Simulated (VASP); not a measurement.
# TiSb: the relaxed cell at several levels, part 3 of 3

How close do the usual functionals, with and without dispersion, come to the cell of TiSb? LASPH is on for some levels and off for others; the table marks which. The start is a cell from a database of measured crystal structures.

VASP 6.6.1, plane waves and PAW; the level of theory is named at each step.

Still holding for the runs below: The k-mesh is coarse for a metal.

So far. Step 3 (Relaxation with LDA): It ends at 20.81 Å³/atom, -9.1 % from the start, with 0.00 GPa left. The conventional cell has a = 3.936 and c = 6.205 Å. Step 4 (Relaxation with PBE): It ends at 22.19 Å³/atom, -3.1 % from the start, with -0.04 GPa left. The conventional cell has a = 4.039 and c = 6.283 Å. Against its usual tendency, PBE gives a cell smaller than the listed one.

## 5. Relaxation with r2SCAN (continued)

Level of this step: r2SCAN; plane waves and PAW (Ti_sv, Sb) (VASP).

The steps of the relaxation:

```csv
step,energy less that of the first step (eV),largest force (eV/Å),pressure (GPa),volume (Å³)
1,0.0000,0.0000,-3.31,91.62
2,-0.0067,0.0000,3.36,85.49
3,-0.0354,0.0000,-0.02,88.32
4,-0.0354,0.0000,0.05,88.25
5,-0.0357,0.0000,0.05,88.23
6,-0.0359,0.0000,0.07,88.18
```

| conventional cell, symmetrised | before | after | change |
| --- | --- | --- | --- |
| a (Å) | 4.103 | 4.043 | -1.5 % |
| b (Å) | 4.103 | 4.043 | -1.5 % |
| c (Å) | 6.284 | 6.231 | -0.8 % |
| volume (Å³/atom) | 22.91 | 22.05 | -3.8 % |

Final coordinates:

```
Ti Sb
1.0
     4.04250    0.00000    0.00000
    -2.02125    3.50091    0.00000
     0.00000    0.00000    6.23095
Ti Sb
2 2
Direct
  0.00000 0.00000 0.00000
  0.00000 0.00000 0.50000
  0.33333 0.66667 0.25000
  0.66667 0.33333 0.75000
```

It ends at 22.05 Å³/atom, -3.8 % from the start, with 0.07 GPa left. The conventional cell has a = 4.043 and c = 6.231 Å.

## 6. Relaxation with PBEsol + D3(BJ)

This step: PBEsol with D3(BJ); plane waves and PAW (Ti_sv, Sb) (VASP 6.6.1).

A dispersion term adds the long-range attraction that semilocal functionals lack. D3 with Becke-Johnson damping keeps a finite attraction at short range.

INCAR reads:

```
SYSTEM = TiSb
PREC = Accurate
ENCUT = 520
EDIFF = 1E-06
NELM = 100
ISMEAR = -1
SIGMA = 0.05
LREAL = .FALSE.
ALGO = Normal
GGA = PS
IVDW = 12
NBANDS = 23
LORBIT = 11
LWAVE = .FALSE.
LCHARG = .FALSE.
KPAR = 2
IBRION = 2
NSW = 60
ISIF = 3
EDIFFG = -0.01
```

POSCAR reads:

```
TiSb
1.0
    4.1033000000      0.0000000000      0.0000000000
   -2.0516500000      3.5535620393      0.0000000000
    0.0000000000      0.0000000000      6.2836000000
Ti Sb
2 2
Direct
    0.0000000000      0.0000000000      0.0000000000
    0.0000000000      0.0000000000      0.5000000000
    0.3333333333      0.6666666667      0.2500000000
    0.6666666667      0.3333333333      0.7500000000
```

KPOINTS reads:

```
Automatic mesh
0
Gamma
6 6 4
0 0 0
```

Potentials, in the order of the species: Ti_sv and Sb (PBE family, release 64).

Started as:

```bash
$ mpirun -np 2 vasp_std
```

The log of the run:

```text
[banner, memory and clock lines left out]
running    2 mpi-ranks, on    1 nodes
[...]
[... a notice as in an earlier step ...]

 LDA part: xc-table for (Slater+PW92), standard interpolation
 POSCAR, INCAR and KPOINTS ok, starting setup
[...]
entering main loop
       N       E                     dE             d eps       ncg     rms          rms(c)
[... 14 cycles as in an earlier step ...]
   1 F= -.29796854E+02 E0= -.29779482E+02  d E =-.297969E+02
[... from here on, the cycles between the ionic steps are left out ...]
   2 F= -.29852291E+02 E0= -.29837795E+02  d E =-.554362E-01
   3 F= -.30121783E+02 E0= -.30106082E+02  d E =-.324929E+00
   4 F= -.30121828E+02 E0= -.30106156E+02  d E =-.324974E+00
   5 F= -.30128322E+02 E0= -.30112997E+02  d E =-.649433E-02
   6 F= -.30135086E+02 E0= -.30121119E+02  d E =-.132576E-01
   7 F= -.30135256E+02 E0= -.30121125E+02  d E =-.134276E-01
   8 F= -.30135129E+02 E0= -.30120934E+02  d E =0.126960E-03
   9 F= -.30135309E+02 E0= -.30121155E+02  d E =-.528791E-04
[...]
reached required accuracy - stopping structural energy minimisation
```

It took 2.7 min on 2 MPI ranks of AMD EPYC 7R43, shared host; peak memory 0.44 GiB; 5.4 min of CPU time.

OUTCAR, selected parts (step 6):

```text
 Edisp (eV)   -2.34454

 Edisp (eV)   -2.35059

  Total       0.00109     0.00109     0.00045     0.00000     0.00000     0.00000
  in kB       0.02134     0.02134     0.00875     0.00000     0.00000     0.00000
  external pressure =        0.02 kB  Pullay stress =        0.00 kB

 POSITION                                       TOTAL-FORCE (eV/Angst)
 -----------------------------------------------------------------------------------
      0.00000     -0.00000      0.00000         0.000000     -0.000000     -0.000000
      0.00000     -0.00000      3.10605         0.000000     -0.000000     -0.000000
     -0.00000      2.24776      1.55302         0.000000      0.000000      0.000000
      1.94661      1.12388      4.65907        -0.000000     -0.000000     -0.000000
 -----------------------------------------------------------------------------------
    total drift:                                0.000000     -0.000000      0.000000

  FREE ENERGIE OF THE ION-ELECTRON SYSTEM (eV)
  ---------------------------------------------------
  free  energy   TOTEN  =       -30.1353086609 eV

  energy  without entropy=      -30.1070020455  energy(sigma->0) =      -30.12115535

[... 2 parts as in an earlier step ...]

[... 2 further parts left out ...]
[key lines of the parts left out:]
E-fermi :   9.2048
```

It ends at 20.39 Å³/atom, -11.0 % from the start, with 0.00 GPa left. The conventional cell has a = 3.893 and c = 6.212 Å. Against plain PBEsol, the dispersion term moves a by -1.9 % and c by -0.5 %.

## 7. The cells as a table

This step: relaxed cells at several levels; plane waves and PAW (VASP 6.6.1).

Derived from the runs above.

Lengths are those of the conventional cell; cost is the wall time of each run, as given at its step, times its ranks, without the set-up around it; LASPH differs between rows, which moves results and costs too. Results by level, by row:

```csv
level,volume (Å³/atom),change from the start (%),a (Å),c (Å),cost (core minutes),LASPH
PBEsol,21.3,-7,3.969,6.245,7.5,off
LDA,20.81,-9.1,3.936,6.205,6.87,off
PBE,22.19,-3.1,4.039,6.283,5.57,off
r2SCAN,22.05,-3.8,4.043,6.231,22,on
PBEsol + D3(BJ),20.39,-11,3.893,6.212,5.4,off
```

## 8. Outcome

| Quantity | Value |
| --- | --- |
| volume, PBEsol | 21.30 Å³/atom |
| volume, LDA | 20.81 Å³/atom |
| volume, PBE | 22.19 Å³/atom |
| volume, r2SCAN | 22.05 Å³/atom |
| volume, PBEsol + D3(BJ) | 20.39 Å³/atom |

What this shows: For TiSb the levels give volumes between 20.39 Å³/atom (PBEsol + D3(BJ)) and 22.19 Å³/atom (PBE), a spread of 8.9 %, while the cost of the finished runs spans a factor of 4.1. Against the volume of the start, a cell from experiment, PBE comes nearest (-3.1 %) and PBEsol + D3(BJ) lies farthest (-11.0 %); thermal expansion is in that cell alone. The costs hold the number of ionic steps as well as the price of the functional. Against the listed lengths the levels give a from -5.1 % to -1.5 % and c from -1.3 % to under 0.05 %. Adding D3(BJ) to PBEsol changes the volume by -4.3 % (a by -1.9 % and c by -0.5 %). Within 0.02 Å all end in space group P6_3/mmc; the runs can't lower the symmetry of the start. The k-sampling is coarse for a metal, so the Fermi level, pressures and the shape of the cell carry errors. LASPH is on for some levels and off for others, so differences between them are not the functional's alone. Each is a single relaxation on the plane waves of the start cell, so larger changes of volume carry a basis-set error that was not tested here. Zero-point and thermal expansion are not included.

[Lines on the potential files, build, host, timing and source positions are cut from VASP's logs without a mark.]

[Logs are printed without paths, hosts, clocks, repeated set-up lines and the standing remarks that a program may print on its own settings, such as how far it seeks lower states.]

[Hosts, paths, dates, database ids (printed as entryN), source tags and the programs' standing remarks are cut or masked in the printed files.]

[A measured line is paired with the nearest computed mode of its activity, which favours agreement.]

[In band tables of VASP the shares of atoms and orbitals are scaled to a sum of 1 inside the atoms' spheres.]
